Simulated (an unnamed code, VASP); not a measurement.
## Cross-check of Ag (fcc) between VASP and the unnamed code

One calculation is typed for both programs; each brings its own data sets. How far apart do they land? The cell is taken from a series of runs on this material, whose earlier steps may have relaxed, scaled, displaced or heated it; both programs get it as it stands.

Calculated with the unnamed code; plane waves, with VASP 6.6.1 beside it; r2SCANh with an exact-exchange share of 0.1.

## (1) The structure

It takes space group Fm-3m (No. 225, cubic). Conventional cell: a = 4.105 Å, b = 4.105 Å, c = 4.105 Å, α = 90.00°, β = 90.00°, γ = 90.00°. Ag has 12 Ag at 2.90 Å nearest.

## (2) VASP: single point, r2SCANh with an exact-exchange share of 0.1

A single point takes one fixed geometry, so differences don't come from the geometry; what else differs is listed under the comparison.

Lines of VASP's logs that name or quote its potential files are left out.

The run reads the wave functions of an earlier VASP run, which isn't shown here.

INCAR reads:

```
SYSTEM = Ag
PREC = Accurate
ENCUT = 400
EDIFF = 1E-06
NELM = 100
ISMEAR = -1
SIGMA = 0.05
LREAL = .FALSE.
ALGO = Normal
LHFCALC = .TRUE.
AEXX = 0.1
METAGGA = R2SCAN
LASPH = .TRUE.
NBANDS = 11
PRECFOCK = Fast
LORBIT = 11
LWAVE = .FALSE.
LCHARG = .FALSE.
KPAR = 8
ISIF = 2
```

POSCAR reads:

```
Ag
1.0
    0.0000000000      2.0524863694      2.0524863694
    2.0524863694      0.0000000000      2.0524863694
    2.0524863694      2.0524863694      0.0000000000
Ag
1
Direct
    0.0000000000      0.0000000000      0.0000000000
```

KPOINTS reads:

```
Automatic mesh
0
Gamma
9 9 9
0 0 0
```

The projector-augmented-wave data sets are Ag (PBE family, release 64).

On the command line:

```bash
$ mpirun -np 8 vasp_std
```

Numbers of over 12 decimals in the logs are rounded to 6 here.

What it wrote:

```text
[banner, memory and clock lines left out]
running    8 mpi-ranks, on    1 nodes
 distrk:  each k-point on    1 cores,    8 groups
 distr:  one band on    1 cores,    1 groups

 POSCAR found type information on POSCAR Ag
 POSCAR found :  1 types and       1 ions
|                                                                             |
|           W    W    AA    RRRRR   N    N  II  N    N   GGGG   !!!           |
|           W    W   A  A   R    R  NN   N  II  NN   N  G    G  !!!           |
|           W    W  A    A  R    R  N N  N  II  N N  N  G       !!!           |
|           W WW W  AAAAAA  RRRRR   N  N N  II  N  N N  G  GGG   !            |
|           WW  WW  A    A  R   R   N   NN  II  N   NN  G    G                |
|           W    W  A    A  R    R  N    N  II  N    N   GGGG   !!!           |
|                                                                             |
|     For optimal performance we recommend to set                             |
|       NCORE = 2 up to number-of-cores-per-socket                            |
|     NCORE specifies how many cores store one orbital (NPAR=cpu/NCORE).      |
|     This setting can greatly improve the performance of VASP for DFT.       |
|     The default, NCORE=1 might be grossly inefficient on modern             |
|     multi-core architectures or massively parallel machines. Do your        |
|     Unfortunately you need to use the default for GW and RPA                |
|     calculations (for HF NCORE is supported but not extensively tested      |
|     yet).                                                                   |
|                                                                             |

|                                                                             |
|               ----> ADVICE to this user running VASP <----                  |
|                                                                             |
|     You enforced a specific xc type in the INCAR file but a different       |
|     [... a line on the potential file left out ...]
|     I HOPE YOU KNOW WHAT YOU ARE DOING!                                     |
|                                                                             |

 LDA part: xc-table for (None), standard interpolation
 found WAVECAR, reading the header
 POSCAR, INCAR and KPOINTS ok, starting setup
 FFT: planning ... GRIDC
 FFT: planning ... GRID_SOFT
 FFT: planning ... GRID
 reading WAVECAR
 the WAVECAR file was read successfully
 initial charge from wavefunction
 entering main loop
       N       E                     dE             d eps       ncg     rms          rms(c)
DAV:   1    -0.196920200840E+02   -0.19692E+02   -0.39553E-01   976   0.483E+00    0.118E+00
DAV:   2    -0.196742158426E+02    0.17804E-01   -0.46936E-02   818   0.231E+00    0.564E-01
DAV:   3    -0.196744523546E+02   -0.23651E-03   -0.55066E-03   869   0.751E-01    0.392E-01
DAV:   4    -0.196745434453E+02   -0.91091E-04   -0.13847E-04   824   0.118E-01    0.243E-01
DAV:   5    -0.196745310074E+02    0.12438E-04   -0.58785E-06   838   0.244E-02    0.143E-01
DAV:   6    -0.196745233031E+02    0.77043E-05   -0.15160E-06   847   0.124E-02    0.846E-02
DAV:   7    -0.196745195622E+02    0.37409E-05   -0.60608E-07   669   0.771E-03    0.503E-02
DAV:   8    -0.196745176507E+02    0.19116E-05   -0.27138E-07   430   0.539E-03    0.300E-02
DAV:   9    -0.196745166147E+02    0.10360E-05   -0.12629E-07   454   0.378E-03    0.178E-02
DAV:  10    -0.196745160330E+02    0.58170E-06   -0.53695E-08   430   0.241E-03
   1 F= -.19674516E+02 E0= -.19674088E+02  d E =-.856770E-03
```

Parts of OUTCAR (step 2):

```text
ion  position               nearest neighbor table
   1  0.000  0.000  0.000-

  LATTYP: Found a face centered cubic cell.
 ALAT       =     4.1049727388

 Subroutine GETGRP returns: Found 48 space group operations
 (whereof 48 operations were pure point group operations)

The static configuration has the point symmetry O_h .

 Found     35 irreducible k-points:

   k-points           NKPTS =     35   k-points in BZ     NKDIM =    729   number of bands    NBANDS=     11

   dimension x,y,z NGX =    20 NGY =   20 NGZ =   20
   dimension x,y,z NGXF=    40 NGYF=   40 NGZF=   40

   ENCUT  =  400.0 eV  29.40 Ry    5.42 a.u.   4.73  4.73  4.73*2*pi/ulx,y,z

   NELECT =      11.0000    total number of electrons

 k-points in reciprocal lattice and weights: Automatic mesh
   0.00000000  0.00000000  0.00000000       0.001
   0.11111111  0.00000000  0.00000000       0.011
   0.22222222  0.00000000  0.00000000       0.011
   0.33333333  0.00000000  0.00000000       0.011
   0.44444444  0.00000000  0.00000000       0.011
   0.11111111  0.11111111  0.00000000       0.008
   0.22222222  0.11111111  0.00000000       0.033
   0.33333333  0.11111111  0.00000000       0.033
   0.44444444  0.11111111  0.00000000       0.033
[...]
-0.33333333  0.44444444  0.11111111       0.033
  -0.33333333  0.44444444  0.22222222       0.033

  exchange ACFDT corr.  =         0.00000000  see jH, gK, PRB 81, 115126

 average (electrostatic) potential at core
       1 -72.6856

 E-fermi :   8.6618

 k-point     1 :       0.0000    0.0000    0.0000
  band No.  band energies     occupation
    ...
      2       2.4362      2.00000
      3       2.4362      2.00000
      4       2.4362      2.00000
      5       3.4661      2.00000
      6       3.4661      2.00000
      7      25.2466      0.00000
      8      28.9553      0.00000
      9      28.9553      0.00000
     10      28.9553      0.00000
     11      33.7989      0.00000

 k-point     2 :       0.1111    0.0000    0.0000
  band No.  band energies     occupation
    ...
      2       2.3679      2.00000
      3       2.5367      2.00000
      4       2.5367      2.00000
      5       3.4369      2.00000
      6       3.4369      2.00000
      7      24.9748      0.00000
      8      26.6245      0.00000
      9      29.0750      0.00000
     10      29.0751      0.00000
     11      33.1048      0.00000

 k-point     3 :       0.2222    0.0000    0.0000
  band No.  band energies     occupation
    ...
      2       2.6347      2.00000
      3       2.6475      2.00000
      4       2.6475      2.00000
      5       3.5327      2.00000
      6       3.5327      2.00000
      7      21.2341      0.00000
      8      26.0004      0.00000
      9      29.0705      0.00000
     10      29.0705      0.00000
     11      32.1886      0.00000

  Total       -0.0256731     -0.0256731     -0.0256731      0.0000000     -0.0000000     -0.0000000
  in kB       -2.3785785     -2.3785785     -2.3785785      0.0000000     -0.0000000     -0.0000000
  external PRESSURE =      -2.3785785 kB  Pullay stress =       0.0000000 kB

  energy-cutoff  :      400.00
  volume of cell :       17.29
      direct lattice vectors                 reciprocal lattice vectors
     0.000000000  2.052486369  2.052486369    -0.243606977  0.243606977  0.243606977
     2.052486369  0.000000000  2.052486369     0.243606977 -0.243606977  0.243606977
     2.052486369  2.052486369  0.000000000     0.243606977  0.243606977 -0.243606977

 POSITION                                       TOTAL-FORCE (eV/Angst)
 -----------------------------------------------------------------------------------
      0.00000      0.00000      0.00000         0.000000      0.000000      0.000000
 -----------------------------------------------------------------------------------
    total drift:                                0.000000      0.000000     -0.000000

  FREE ENERGIE OF THE ION-ELECTRON SYSTEM (eV)
  ---------------------------------------------------
  free  energy   TOTEN  =       -19.6745160330 eV

  energy  without entropy=      -19.6736592629  energy(sigma->0) =      -19.67408765

 total charge
# of ion       s       p       d       tot
------------------------------------------
    1        0.444   0.283   9.206   9.933

[... 3 further parts left out ...]
```

The k-mesh is coarse for a metal.

The run ends at a pressure of -0.24 GPa.

## (3) the unnamed code: single point, r2SCANh with an exact-exchange share of 0.1

The unnamed code runs on its default PAW (the set named soft_2) files.

The same cell, functional, mesh and smearing now go to the unnamed code.

input.yaml reads:

```yaml
crystal:
  lattice:
    - [0.0, 2.0524863694, 2.0524863694]
    - [2.0524863694, 0.0, 2.0524863694]
    - [2.0524863694, 2.0524863694, 0.0]
  atoms:
    - { symbol: Ag, position: [0.0, 0.0, 0.0] }
basis:
  ecutwfc: 500
  xc_grid: 2
hamiltonian:
  xc: r2scanh
kpoints:
  mp_grid: { grid: [9, 9, 9] }
scf:
  occupations: { method: fermi_dirac, width: 0.05 }
  max_iter: 150
output:
  forces: true
  stress: true
checkpoint:
  write: "../Ag.r2scanh.run"
  compress: false
  write_wavefunctions: false
  write_every: 100000
```

On the command line:

```bash
$ dft run input.yaml --threads 8 --pin off --max-ram 13189MiB --backend cpu --events-out ev --progress --plain --runs-dir out
```

What it wrote:

```text
Warning: output.stress: scf.convergence.dr2_threshold = 1e-7 eV (the SCF's general default) is looser than the 1e-10 eV advised for a printed stress (1e-10 eV for each atom of the cell: 1). What an SCF threshold leaves in a stress goes as its square root, and in the free energy as the threshold itself, and one threshold admits the most on a small cell: [figures from the program's tests cut] Set scf.convergence.dr2_threshold to 1e-10 eV or tighter. The threshold is an SCF's pass mark: one that does not reach it within its budget of iterations ends unconverged, or closes short of it on a stop that the run arms, and scf.convergence.dr2_threshold's page says what that costs each kind of run
Warning: output.stress: scf.exx.energy_threshold = 1e-6 eV is looser than the 1e-8 eV advised for a stress under a hybrid functional (1e-8 eV for each atom of the cell: 1). Every SCF of the exchange loop can meet its threshold on dr2 while the loop round them stops early: no threshold on dr2 bounds what that leaves in the stress. Set scf.exx.energy_threshold to 1e-8 eV or tighter. The threshold is the loop's pass mark: a loop that does not reach it within its budget of cycles ends unconverged, and scf.exx.energy_threshold's page has the law
Engine: dft, x86_64-unknown-linux-gnu
Pseudopotentials: kind: paw
Pseudopotential: Ag, paw, valence charge 19, recommended cutoff 500 eV (meta_gga), Ag.paw
Functional definition: r2SCANh
  parameter a = 0.1
  parameter k0 = 0.174
  parameter k1 = 0.065
  parameter a1 = 4.9479
  exchange = (1 - a)*r2scan_x(k0 = k0, k1 = k1, a1 = a1) + a*exact_x
  correlation = r2scan_c
Crystal: 1 atoms, lattice volume = 17.293 Å³
Basis set: ecut = 500 eV, 459 PW (Γ), exchange–correlation on 48×48×48 points (8 copies of the dense FFT grid, shifted against one another)
Bands: 14, of which v1, the nominal top of the filled ones, is band 10 counted from 1 (9 counted from 0)
Symmetry: 48 space group operations
Space group: Fm-3m (ITA 225), of the structure as read, at distance tolerance 2.6e-5 Å
k-points: 35 of 729
Non-local potential: Ag, projectors of the file, l = 0: 3, l = 1: 2, l = 2: 2, l = 3: 1
PAW form: soft (Blöchl's): semilocal exchange-correlation on the pseudo side does not see the compensation charge
PAW frozen core: Ag, regenerated for the run's functional, and the local potential with it (the file was generated under x = pbe(κ = 0.804, μ = 0.219515), c = pbe(β = 0.066725))
PAW one-centre angular grid: Ag, 590 points (default); XC on 160 Gauss nodes
Initial density: superposition of atomic densities (neutral atoms: chi_scale 0, normalization atom), corrected by the library's trained network
Initial wavefunctions: pseudopotential atomic-orbital guess
Functional: x = r2scan, c = r2scan; τ floored in thin density (d = 2e-4 eV/Å³), warm-up for x = 0.9 r2scan + 0.1 exact, c = r2scan; τ floored in thin density (d = 2e-4 eV/Å³)
SCF iter   1: F=—  HF=-7603.966663 eV  |F-HF|=—  |Δ(HF+E_count)|=         —  Δρ=1.03e-2  dr2=1.68e-2  dr2_τ=6.05e-4  ethr=1.77e-3  ⟨swp⟩=7.4  Hψ=2082  notcnv=0
preconditioner: auto → none  [insulator: Δε(μ)=0.584 eV  Ē_g=16.967 eV  σ=0.050 eV  W_gap=0.95  n_scr=8 (ndim 8)  ℏωp=29.6 eV  f_vac=0.000  D(μ)=0.08/eV (n_scr^D=0)]
SCF iter   2: F=—  HF=-7603.964705 eV  |F-HF|=—  |Δ(HF+E_count)|=   1.96e-3  Δρ=5.94e-3  dr2=2.27e-3  dr2_τ=5.93e-4  ethr=8.84e-5  ⟨swp⟩=3.1  Hψ=1186  notcnv=0  defer=2
SCF iter   3: F=—  HF=-7603.964330 eV  |F-HF|=—  |Δ(HF+E_count)|=   3.75e-4  Δρ=2.28e-3  dr2=4.37e-4  dr2_τ=2.18e-5  ethr=1.19e-5  ⟨swp⟩=3.0  Hψ=1002  notcnv=0  defer=1
iter 4 solved again at ethr=1.24e-7 eV; its pass at ethr=2.30e-6 eV (dr2=2.36e-5 eV) is discarded
SCF iter   4: F=—  HF=-7603.964282 eV  |F-HF|=—  |Δ(HF+E_count)|=   4.83e-5  Δρ=5.44e-4  dr2=2.37e-5  dr2_τ=2.49e-6  ethr=1.24e-7  ⟨swp⟩=2.0  Hψ=1661  notcnv=0
SCF iter   5: F=—  HF=-7603.964281 eV  |F-HF|=—  |Δ(HF+E_count)|=   6.06e-7  Δρ=7.99e-5  dr2=4.82e-7  dr2_τ=6.34e-8  ethr=1.24e-7  ⟨swp⟩=2.1  Hψ=834  notcnv=0
SCF iter   6: F=-7603.964281 eV  HF=-7603.964281 eV  |F-HF|=2.67e-9  |Δ(HF+E_count)|=   1.17e-7  Δρ=5.52e-6  dr2=3.09e-9  dr2_τ=3.60e-10  ethr=2.54e-9  ⟨swp⟩=3.0  Hψ=945  notcnv=0
SCF 1 converged in 6 iterations: F = -7603.964281 eV  dr2 = 3.09e-9
  greatest PAW one-centre occupation: 1.001 electrons in one spin orbital (limit 2), on the Ag atom at site 0 (counted from 0), in its partial waves of l = 1
Initial density: handed on by an earlier stage of this run
Initial wavefunctions: those handed on with the density
Functional: x = 0.9 r2scan + 0.1 exact, c = r2scan; τ floored in thin density (d = 2e-4 eV/Å³)
Frozen-core exchange: fock
iter 1 solved again at ethr=1.74e-5 eV; its pass at ethr=1.00e-1 eV (dr2=3.31e-3 eV) is discarded
SCF iter   1: F=—  HF=-7603.721398 eV  |F-HF|=—  |Δ(HF+E_count)|=         —  Δρ=4.44e-3  dr2=3.91e-3  dr2_τ=1.42e-4  ethr=1.74e-5  ⟨swp⟩=3.6  Hψ=1989  notcnv=0
preconditioner: auto → none  [insulator: Δε(μ)=0.772 eV  Ē_g=17.977 eV  σ=0.050 eV  W_gap=0.95  n_scr=8 (ndim 8)  ℏωp=29.6 eV  f_vac=0.000  D(μ)=0.08/eV (n_scr^D=0)]
SCF iter   2: F=—  HF=-7603.720544 eV  |F-HF|=—  |Δ(HF+E_count)|=   8.53e-4  Δρ=1.88e-3  dr2=2.99e-4  dr2_τ=9.37e-5  ethr=1.74e-5  ⟨swp⟩=3.0  Hψ=1117  notcnv=0
SCF iter   3: F=—  HF=-7603.720786 eV  |F-HF|=—  |Δ(HF+E_count)|=   2.42e-4  Δρ=7.12e-4  dr2=6.53e-5  dr2_τ=5.23e-6  ethr=1.49e-6  ⟨swp⟩=3.0  Hψ=993  notcnv=0
SCF iter   4: F=—  HF=-7603.720779 eV  |F-HF|=—  |Δ(HF+E_count)|=   6.87e-6  Δρ=3.16e-4  dr2=1.10e-5  dr2_τ=1.49e-6  ethr=3.33e-7  ⟨swp⟩=2.0  Hψ=830  notcnv=0
SCF iter   5: F=—  HF=-7603.720780 eV  |F-HF|=—  |Δ(HF+E_count)|=   2.36e-7  Δρ=2.31e-5  dr2=9.49e-7  dr2_τ=1.26e-8  ethr=4.73e-8  ⟨swp⟩=3.0  Hψ=934  notcnv=0  defer=1
SCF iter   6: F=—  HF=-7603.720789 eV  |F-HF|=—  |Δ(HF+E_count)|=   9.60e-6  Δρ=8.80e-5  dr2=1.28e-6  dr2_τ=4.56e-8  ethr=2.33e-10  ⟨swp⟩=4.1  Hψ=1599  notcnv=0  defer=1
SCF iter   7: F=-7603.720789 eV  HF=-7603.720789 eV  |F-HF|=7.28e-12  |Δ(HF+E_count)|=   3.71e-7  Δρ=2.79e-6  dr2=1.15e-8  dr2_τ=1.43e-10  ethr=2.33e-10  ⟨swp⟩=4.0  Hψ=1342  notcnv=0
SCF 2 converged in 7 iterations: F = -7603.720789 eV  dr2 = 1.15e-8
hybrid outer 1: dexx = +3.110e-4 eV, tail = 1.75e-7 eV
Frozen-core exchange: fock
SCF iter   1: F=—  HF=-7603.720794 eV  |F-HF|=—  |Δ(HF+E_count)|=         —  Δρ=1.51e-5  dr2=3.54e-8  dr2_τ=7.08e-9  ethr=4.60e-9  ⟨swp⟩=4.1  Hψ=1320  notcnv=0
preconditioner: auto → none  [insulator: Δε(μ)=0.762 eV  Ē_g=17.935 eV  σ=0.050 eV  W_gap=0.95  n_scr=8 (ndim 8)  ℏωp=29.6 eV  f_vac=0.000  D(μ)=0.08/eV (n_scr^D=0)]
SCF iter   2: F=-7603.720794 eV  HF=-7603.720794 eV  |F-HF|=4.14e-10  |Δ(HF+E_count)|=   7.80e-9  Δρ=2.50e-6  dr2=2.45e-10  dr2_τ=2.50e-10  ethr=1.81e-10  ⟨swp⟩=3.0  Hψ=928  notcnv=0
SCF 3 converged in 2 iterations: F = -7603.720794 eV  dr2 = 2.45e-10
  Residual-converged pass: ⟨swp⟩=3.0  Hψ=912  notcnv=0  max |occ|·‖R‖ = 2.4e-6 eV (tolerance 2.4e-6 eV)  dr2=2.44e-10  dr2_τ=2.41e-10  dr2_onsite=5.05e-11  max |Δocc| = 5.4e-13
hybrid outer 2: dexx = +1.287e-9 eV, tail = 1.12e-9 eV, Δε = 1.92e-4 eV (about 1.53e-5 eV left of the loop's levels)
hybrid SCF converged: 2 outer / 9 inner (+6 warm-up), last move |dexx| = 1.29e-9 eV, tail = 1.12e-9 eV
Stability not checked: this state was not tested for a lower state beside it, because the functional holds exact exchange (a hybrid, or Hartree-Fock), whose exchange loop this test does not read (fock_operator; see scf.lower_state_search)
Free energy (F): -7603.720794 eV
Frozen-core exchange: fock
Harris-Foulkes:  -7603.720794 eV  (|F-HF|=4.14e-10)
Internal energy: -7603.719932 eV  (E = F + TS)
E sigma→0 (E₀):  -7603.720363 eV
Entropy (-TS):   -0.000862 eV (-0.862 meV/atom)
Fermi energy:    17.467277 eV
--- Per-component energies (eV) ---
  E_band       = -279.592954
  E_kinetic    = 528.688686
  E_local      = -2222.028911  (includes V_loc(G=0)·N_el)
  E_nonlocal   = 81.371118
  E_hartree    = 1012.846708
  E_xc         = -162.356389
  E_vxc        = -237.796191  (∫ρ·V_xc dr)
  E_exx        = -35.085540  (= α·E_x^exact, valence–valence)
  E_paw        = -3903.497166  (= ΣΔE_a)
  E_vpaw       = -401.913045  (= ΣTr[D̂ρ^β])
  E_aug_tail   = 0.000061  (compensation charges beyond the density's cutoff)
  E_vtau       = 16.563121  (kinetic-family band-sum trace: ∫τ·v_τ [+ j·A + Jᵃ·Aᵃ] dr)
  E_ewald      = -2902.986419
  E_core_change = -0.672080  (= ΣΔE_core)
  E_smearing   = -0.000862  (= −TS)
  E_closure    = -0.000000  (closes the sum)
  Σ components = -7603.720794   (vs F -7603.720794, Δ=0.00e0)
--- Forces (eV/Å), atoms counted from 1 ---
  atom   1  Ag     0.00000000    -0.00000000     0.00000000
  max |Σ_I F_I| component: 1.47e-29 eV/Å
--- Stress (GPa, compression-positive) ---
       -0.021714       0.000000      -0.000000
        0.000000      -0.021714      -0.000000
       -0.000000       0.000000      -0.021714
  P = ⅓ Tr σ = -0.0217 GPa (-0.217 kbar)
--- Band table (eV; the first three rows and the last of 35) ---
  k-point 0: bands = [... 6 lower, 11.2182, 11.2182, 12.2474, 12.2474, 33.7548, 37.5115]
  k-point 1: bands = [... 6 lower, 11.3185, 11.3185, 12.2178, 12.2178, 33.5703, 35.2295]
  k-point 2: bands = [... 6 lower, 11.4291, 11.4310, 12.3136, 12.3136, 30.0056, 34.5436]
  k-point 34: bands = [... 6 lower, 11.2176, 12.3283, 13.2322, 21.4617, 24.4478, 25.3690]
  guard bands above this table: 2 of the run's 14 bands. The solve was not asked for them (output.publish_guard_bands: true or output.eigenvalues: true publishes all)
```

Wall time 13 s (8 threads of AMD EPYC 7R43 (Zen 3), shared host).

The run ends at a pressure of -0.02 GPa.

## (4) Side by side

Known differences besides the potentials themselves: exact exchange at q = 0 is treated differently, which shows on coarse meshes; VASP keeps PBE cores, the unnamed code makes them for the functional; the data sets hold 19 valence electrons in the unnamed code (on its default PAW (the set named soft_2) files) and 11 in VASP; the cutoff is 500 eV in the unnamed code and 400 eV in VASP; VASP takes a coarser grid for exact exchange (PRECFOCK = Fast). Total energies have different zeros and are not compared.

Compared:

| quantity | unnamed code | VASP | difference |
| --- | --- | --- | --- |
| pressure (GPa) | -0.02 | -0.24 | +0.22 |

## (5) What came out

| Property | Result |
| --- | --- |
| difference in pressure (single point, r2SCANh with an exact-exchange share of 0.1) | 0.22 GPa |

What this shows: The difference in pressure is 0.22 GPa (single point, r2SCANh with an exact-exchange share of 0.1), within the 1 GPa picked in this series as the mark of a large difference. The data sets hold unlike numbers of valence electrons (19 in the unnamed code and 11 in VASP), so part of the differences may come from the potentials. Such differences can come from data sets, numerical settings and the points named under the comparisons, not from the functional's error against experiment.

[Lines on the potential files, build, host, timing and source positions are cut from VASP's logs without a mark.]

[Logs are printed without paths, hosts, clocks, repeated set-up lines and the standing remarks that a program may print on its own settings, such as how far it seeks lower states.]

[Hosts, paths, dates, database ids (printed as entryN), source tags and the programs' standing remarks are cut or masked in the printed files.]

[VASP runs that did not converge can be left out without a line of their own.]
